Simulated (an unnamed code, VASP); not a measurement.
## CoO in two plane-wave programs

Wanted: the spread between two codes on one cell, functional and k mesh. The cell is taken from a series of VASP runs on this material, whose earlier steps may have relaxed, scaled or displaced it; both programs get it as it stands.

Program: the unnamed code. Level of theory: plane waves, with VASP 6.6.1 beside it; relaxation of cell and atoms at LDA, DFT+U. Results are calculated unless marked as measured.

### 1. Starting point

The structure is cubic, space group Fm-3m (No. 225). The conventional cell has a = 4.121 Å, b = 4.121 Å, c = 4.121 Å, α = 90.00°, β = 90.00°, γ = 90.00°. Co has 6 O at 2.06 Å nearest. Nearest to O lie 6 Co at 2.06 Å. Farther neighbours and most contacts between anions are not listed.

Coordinates:

```xyz
2
Lattice="0.0000 2.0603 2.0603 2.0603 0.0000 2.0603 2.0603 2.0603 0.0000" Properties=species:S:1:pos:R:3 pbc="T T T"
Co    0.0000    0.0000    0.0000
O     2.0603    2.0603    2.0603
```

### 2. VASP: relaxation of cell and atoms, LDA, DFT+U

The relaxed volume is the usual yardstick between codes: its relative difference is about their pressure difference at one cell divided by the bulk modulus.

Lines of VASP's logs that name or quote its potential files are left out.

INCAR reads:

```
SYSTEM = CoO
PREC = Accurate
ENCUT = 520
EDIFF = 1E-07
NELM = 100
ISMEAR = 1
SIGMA = 0.15
LREAL = .FALSE.
ALGO = Normal
GGA = CA
NBANDS = 14
ISPIN = 2
MAGMOM = 2 0
LDAU = .TRUE.
LDAUTYPE = 2
LDAUL = 2 -1
LDAUU = 3.32 0
LDAUJ = 0 0
LDAUPRINT = 1
LASPH = .TRUE.
LMAXMIX = 4
LORBIT = 11
LWAVE = .FALSE.
LCHARG = .FALSE.
KPAR = 4
IBRION = 2
NSW = 50
ISIF = 3
EDIFFG = -0.002
```

POSCAR reads:

```
CoO
1.0
    0.0000000000      2.0602740283      2.0602740283
    2.0602740283      0.0000000000      2.0602740283
    2.0602740283      2.0602740283      0.0000000000
Co O
1 1
Direct
    0.0000000000      0.0000000000      0.0000000000
    0.5000000000      0.5000000000      0.5000000000
```

KPOINTS reads:

```
Automatic mesh
0
Gamma
18 18 18
0 0 0
```

The projector-augmented-wave data sets are Co and O (LDA family, release 64).

Command:

```
$ mpirun -np 4 vasp_std
```

Numbers of over 12 decimals in the logs are rounded to 6 here.

The program printed:

```text
[banner, memory and clock lines left out]
running    4 mpi-ranks, on    1 nodes
 distrk:  each k-point on    1 cores,    4 groups
 distr:  one band on    1 cores,    1 groups

 POSCAR found type information on POSCAR CoO
 POSCAR found :  2 types and       2 ions
 LDA part: xc-table for (Slater(with rela. corr.)+CA(PZ))
 , standard interpolation
 POSCAR, INCAR and KPOINTS ok, starting setup
 FFT: planning ... GRIDC
 FFT: planning ... GRID_SOFT
 FFT: planning ... GRID
 WAVECAR not read
 entering main loop
       N       E                     dE             d eps       ncg     rms          rms(c)
DAV:   1     0.776859071269E+02    0.77686E+02   -0.70731E+03 11232   0.127E+03
DAV:   2    -0.983110170406E+01   -0.87517E+02   -0.76731E+02 12228   0.258E+02
DAV:   3    -0.144262399997E+02   -0.45951E+01   -0.45087E+01 12120   0.673E+01
DAV:   4    -0.144796108254E+02   -0.53371E-01   -0.53352E-01 12540   0.688E+00
DAV:   5    -0.144810609018E+02   -0.14501E-02   -0.14500E-02 12824   0.115E+00    0.192E+01
DAV:   6    -0.130897195542E+02    0.13913E+01   -0.14871E+01 13292   0.772E+01    0.198E+01
DAV:   7    -0.128982305388E+02    0.19149E+00   -0.24058E+00 11810   0.416E+01    0.991E+00
DAV:   8    -0.129141618032E+02   -0.15931E-01   -0.19424E-01 12946   0.647E+00    0.579E+00
DAV:   9    -0.129113925557E+02    0.27692E-02   -0.59033E-02 15960   0.508E+00    0.918E-01
DAV:  10    -0.129100272399E+02    0.13653E-02   -0.14843E-02 13380   0.346E+00    0.185E-01
DAV:  11    -0.129101258575E+02   -0.98618E-04   -0.22884E-03 14694   0.698E-01    0.877E-02
DAV:  12    -0.129101819474E+02   -0.56090E-04   -0.28251E-04 15318   0.419E-01    0.726E-02
DAV:  13    -0.129101983587E+02   -0.16411E-04   -0.38199E-05 13228   0.130E-01    0.384E-02
DAV:  14    -0.129101995494E+02   -0.11907E-05   -0.12766E-05 15836   0.784E-02    0.138E-02
DAV:  15    -0.129102000799E+02   -0.53055E-06   -0.25719E-06 12852   0.164E-02    0.889E-03
DAV:  16    -0.129102003435E+02   -0.26357E-06   -0.12533E-06 14280   0.239E-02    0.145E-03
DAV:  17    -0.129102003681E+02   -0.24623E-07   -0.97729E-08  6724   0.385E-03
   1 F= -.12910200E+02 E0= -.12909868E+02  d E =-.129102E+02  mag=     2.9765
 curvature:   0.00 expect dE= 0.000E+00 dE for cont linesearch  0.000E+00
 trial: gam= 0.00000 g(F)=  0.699E-60 g(S)=  0.132E-04 ort = 0.000E+00 (trialstep = 0.100E+01)
 search vector abs. value=  0.132E-04
 bond charge predicted
       N       E                     dE             d eps       ncg     rms          rms(c)
DAV:   1    -0.129103002912E+02   -0.99948E-04   -0.16566E-03 12204   0.687E-01    0.771E-02
DAV:   2    -0.129102110494E+02    0.89242E-04   -0.19208E-04 12888   0.271E-01    0.457E-02
DAV:   3    -0.129102045598E+02    0.64896E-05   -0.16485E-05 13212   0.672E-02    0.351E-02
DAV:   4    -0.129102036702E+02    0.88957E-06   -0.21501E-06 14160   0.365E-02    0.105E-02
DAV:   5    -0.129102027648E+02    0.90540E-06   -0.14130E-06 15872   0.169E-02    0.562E-03
DAV:   6    -0.129102026581E+02    0.10671E-06   -0.27154E-07  9824   0.126E-02    0.246E-03
DAV:   7    -0.129102026621E+02   -0.40206E-08   -0.69501E-08  5700   0.276E-03
   2 F= -.12910203E+02 E0= -.12909871E+02  d E =-.229403E-05  mag=     2.9777
 trial-energy change:   -0.000002  1 .order   -0.000002   -0.000013    0.000009
 step:   0.6004(harm=  0.6004)  dis= 0.00000  next Energy=   -12.910204 (dE=-0.395E-05)
 bond charge predicted
       N       E                     dE             d eps       ncg     rms          rms(c)
DAV:   1    -0.129102202349E+02   -0.17577E-04   -0.26506E-04 12180   0.275E-01    0.310E-02
DAV:   2    -0.129102058816E+02    0.14353E-04   -0.31133E-05 12888   0.110E-01    0.185E-02
DAV:   3    -0.129102048694E+02    0.10122E-05   -0.27501E-06 13102   0.283E-02    0.142E-02
DAV:   4    -0.129102046981E+02    0.17132E-06   -0.37321E-07 11796   0.153E-02    0.426E-03
DAV:   5    -0.129102045588E+02    0.13923E-06   -0.19133E-07  6400   0.708E-03    0.216E-03
DAV:   6    -0.129102045512E+02    0.76689E-08   -0.80129E-08  5522   0.632E-03
   3 F= -.12910205E+02 E0= -.12909873E+02  d E =-.418304E-05  mag=     2.9772
 curvature:  -0.30 expect dE=-0.163E-07 dE for cont linesearch -0.163E-07
 trial: gam= 0.00000 g(F)=  0.281E-59 g(S)=  0.544E-07 ort =-0.846E-06 (trialstep = 0.920E+00)
 search vector abs. value=  0.545E-07
 reached required accuracy - stopping structural energy minimisation
```

From OUTCAR (step 2):

```text
ion  position               nearest neighbor table
   1  0.000  0.000  0.000-   2 2.06   2 2.06   2 2.06   2 2.06   2 2.06   2 2.06
   2  0.500  0.500  0.500-   1 2.06   1 2.06   1 2.06   1 2.06   1 2.06   1 2.06

  LATTYP: Found a face centered cubic cell.
 ALAT       =     4.1205480566

 Subroutine GETGRP returns: Found 48 space group operations
 (whereof 48 operations were pure point group operations)

The static configuration has the point symmetry O_h .

 Found    195 irreducible k-points:

   k-points           NKPTS =    195   k-points in BZ     NKDIM =    195   number of bands    NBANDS=     14

   dimension x,y,z NGX =    24 NGY =   24 NGZ =   24
   dimension x,y,z NGXF=    48 NGYF=   48 NGZF=   48

   ENCUT  =  520.0 eV  38.22 Ry    6.18 a.u.   5.42  5.42  5.42*2*pi/ulx,y,z

   NELECT =      15.0000    total number of electrons

 k-points in reciprocal lattice and weights: Automatic mesh
   0.00000000  0.00000000  0.00000000       0.000
   0.05555556  0.00000000  0.00000000       0.001
   0.11111111  0.00000000  0.00000000       0.001
   0.16666667  0.00000000  0.00000000       0.001
   0.22222222  0.00000000  0.00000000       0.001
   0.27777778  0.00000000  0.00000000       0.001
   0.33333333  0.00000000  0.00000000       0.001
   0.38888889  0.00000000  0.00000000       0.001
   0.44444444  0.00000000  0.00000000       0.001
[...]
-0.27777778  0.44444444  0.22222222       0.004
  -0.27777778  0.50000000  0.22222222       0.002

atom =   1  type =  1  l = 2

 onsite density matrix

spin component  1

  0.9694 -0.0000  0.0000 -0.0000  0.0000
 -0.0000  0.9694  0.0000 -0.0000 -0.0000
  0.0000  0.0000  1.0232 -0.0000 -0.0000
 -0.0000 -0.0000 -0.0000  0.9694  0.0000
  0.0000 -0.0000 -0.0000  0.0000  1.0232

spin component  2

  0.6554 -0.0000  0.0000  0.0000  0.0000
 -0.0000  0.6554 -0.0000  0.0000  0.0000
  0.0000 -0.0000  0.1774 -0.0000  0.0000
  0.0000  0.0000 -0.0000  0.6554  0.0000
  0.0000  0.0000  0.0000  0.0000  0.1774

 occupancies and eigenvectors

  o =  0.1774  v =  0.0000  0.0000  0.0000  0.0000  0.0000  0.0000  0.0000 -0.0027 -0.0000  1.0000      0.0000  0.0000  0.0000  0.0000  0.0000  0.0000  0.0000  0.0000  0.0000  0.0000
  o =  0.1774  v =  0.0000  0.0000  0.0000  0.0000  0.0000  0.0000  0.0000  1.0000 -0.0000  0.0027      0.0000  0.0000  0.0000  0.0000  0.0000  0.0000  0.0000  0.0000  0.0000  0.0000
  o =  0.6554  v =  0.0000  0.0000  0.0000  0.0000  0.0000  0.0000 -0.2807  0.0000  0.9598  0.0000      0.0000  0.0000  0.0000  0.0000  0.0000  0.0000  0.0000  0.0000  0.0000  0.0000
  o =  0.6554  v =  0.0000  0.0000  0.0000  0.0000  0.0000  0.0000  0.9598 -0.0000  0.2807  0.0000      0.0000  0.0000  0.0000  0.0000  0.0000  0.0000  0.0000  0.0000  0.0000  0.0000
  o =  0.6554  v =  0.0000  0.0000  0.0000  0.0000  0.0000  1.0000  0.0000  0.0000  0.0000  0.0000      0.0000  0.0000  0.0000  0.0000  0.0000  0.0000  0.0000  0.0000  0.0000  0.0000
  o =  0.9694  v =  0.0000  0.8969 -0.0000 -0.4422  0.0000  0.0000  0.0000  0.0000  0.0000  0.0000      0.0000  0.0000  0.0000  0.0000  0.0000  0.0000  0.0000  0.0000  0.0000  0.0000
  o =  0.9694  v =  1.0000  0.0000  0.0000  0.0000  0.0000  0.0000  0.0000  0.0000  0.0000  0.0000      0.0000  0.0000  0.0000  0.0000  0.0000  0.0000  0.0000  0.0000  0.0000  0.0000
  o =  0.9694  v =  0.0000  0.4422 -0.0000  0.8969 -0.0000  0.0000  0.0000  0.0000  0.0000  0.0000      0.0000  0.0000  0.0000  0.0000  0.0000  0.0000  0.0000  0.0000  0.0000  0.0000
  o =  1.0232  v =  0.0000 -0.0000  0.0149  0.0000  0.9999  0.0000  0.0000  0.0000  0.0000  0.0000      0.0000  0.0000  0.0000  0.0000  0.0000  0.0000  0.0000  0.0000  0.0000  0.0000
  o =  1.0232  v =  0.0000 -0.0000 -0.9999 -0.0000  0.0149  0.0000  0.0000  0.0000  0.0000  0.0000      0.0000  0.0000  0.0000  0.0000  0.0000  0.0000  0.0000  0.0000  0.0000  0.0000

 average (electrostatic) potential at core
       1 -79.8061       2 -67.9880

 E-fermi :   8.5737

 spin component 1
 k-point     1 :       0.0000    0.0000    0.0000
  band No.  band energies     occupation
    ...
      5       4.2279      1.00000
      6       4.2279      1.00000
      7       5.6390      1.00000
      8       5.6390      1.00000
      9       5.6390      1.00000
     10      10.7009     -0.00000
     11      26.0361      0.00000
     12      26.7393      0.00000
     13      26.7393      0.00000
     14      26.7393      0.00000

 k-point     2 :       0.0556    0.0000    0.0000
  band No.  band energies     occupation
    ...
      5       4.2365      1.00000
      6       4.2365      1.00000
      7       5.5463      1.00000
      8       5.8418      1.00000
      9       5.8418      1.00000
     10      10.9275     -0.00000
     11      24.9620      0.00000
     12      26.7094      0.00000
     13      26.7094      0.00000
     14      27.6943      0.00000

 k-point     3 :       0.1111    0.0000    0.0000
  band No.  band energies     occupation
    ...
      5       4.2994      1.00000
      6       4.2994      1.00000
      7       5.4075      1.00000
      8       6.2820      1.00000
      9       6.2820      1.00000
     10      11.5048     -0.00000
     11      23.6144      0.00000
     12      26.5533      0.00000
     13      26.5533      0.00000
     14      28.6062      0.00000

 k-point     4 :       0.1667    0.0000    0.0000
  band No.  band energies     occupation
    ...
      5       4.4074      1.00000
      6       4.4074      1.00000
      7       5.3710      1.00000
      8       6.7842      1.00000
      9       6.7842      1.00000
     10      12.2447      0.00000
     11      22.3358      0.00000
     12      26.1283      0.00000
     13      26.1283      0.00000
     14      29.1074      0.00000

 k-point     5 :       0.2222    0.0000    0.0000
  band No.  band energies     occupation
    ...
      5       4.5444      1.00000
      6       4.5444      1.00000
      7       5.4310      1.00000
      8       7.2768      1.00000
      9       7.2768      1.00000
     10      12.9936      0.00000
     11      21.2006      0.00000
     12      25.4421      0.00000
     13      25.4421      0.00000
     14      29.3423      0.00000

 k-point     6 :       0.2778    0.0000    0.0000
  band No.  band energies     occupation
    ...
      5       4.6939      1.00000
      6       4.6939      1.00000
      7       5.5503      1.00000
      8       7.7240      1.00000
      9       7.7240      1.00000
     10      13.6305      0.00000
     11      20.2847      0.00000
     12      24.6721      0.00000
     13      24.6721      0.00000
     14      29.4867      0.00000

  Total       -0.0008671     -0.0008671     -0.0008671      0.0000000     -0.0000000      0.0000000
  in kB       -0.0793850     -0.0793850     -0.0793850      0.0000000     -0.0000000      0.0000000
  external PRESSURE =      -0.0793850 kB  Pullay stress =       0.0000000 kB

  energy-cutoff  :      520.00
  volume of cell :       17.50
      direct lattice vectors                 reciprocal lattice vectors
     0.000000000  2.060676507  2.060676507    -0.242638764  0.242638764  0.242638764
     2.060676507  0.000000000  2.060676507     0.242638764 -0.242638764  0.242638764
     2.060676507  2.060676507  0.000000000     0.242638764  0.242638764 -0.242638764

 POSITION                                       TOTAL-FORCE (eV/Angst)
 -----------------------------------------------------------------------------------
      0.00000      0.00000      0.00000        -0.000000      0.000000      0.000000
      2.06068      2.06068      2.06068         0.000000     -0.000000     -0.000000
 -----------------------------------------------------------------------------------
    total drift:                                0.000000     -0.000000     -0.000000

  FREE ENERGIE OF THE ION-ELECTRON SYSTEM (eV)
  ---------------------------------------------------
  free  energy   TOTEN  =       -12.9102045512 eV

  energy  without entropy=      -12.9092084035  energy(sigma->0) =      -12.90987250

 reached required accuracy - stopping structural energy minimisation

 total charge
# of ion       s       p       d       tot
------------------------------------------
    1        0.332   0.441   7.246   8.019
    2        1.540   3.471   0.000   5.011
--------------------------------------------------
tot          1.871   3.913   7.246  13.030

 magnetization (x)
# of ion       s       p       d       tot
------------------------------------------
    1        0.020   0.021   2.632   2.673
    2        0.028   0.258   0.000   0.285
--------------------------------------------------
tot          0.048   0.278   2.632   2.958

[... 6 further parts left out ...]
```

CONTCAR:

```
CoO
   1.00000000000000
     0.0000000000000000    2.0606765074076425    2.0606765074076425
     2.0606765074076425    0.0000000000000000    2.0606765074076425
     2.0606765074076425    2.0606765074076425    0.0000000000000000
  Co              O
     1     1
Direct
     0.0000000000000000    0.0000000000000000    0.0000000000000000
     0.5000000000000000    0.5000000000000000    0.5000000000000000
```

[end of part 1 of 2]

[Lines on the potential files, build, host, timing and source positions are cut from VASP's logs without a mark.]

[Logs are printed without paths, hosts, clocks, repeated set-up lines and the standing remarks that a program may print on its own settings, such as how far it seeks lower states.]

[Hosts, paths, dates, database ids (printed as entryN), source tags and the programs' standing remarks are cut or masked in the printed files.]
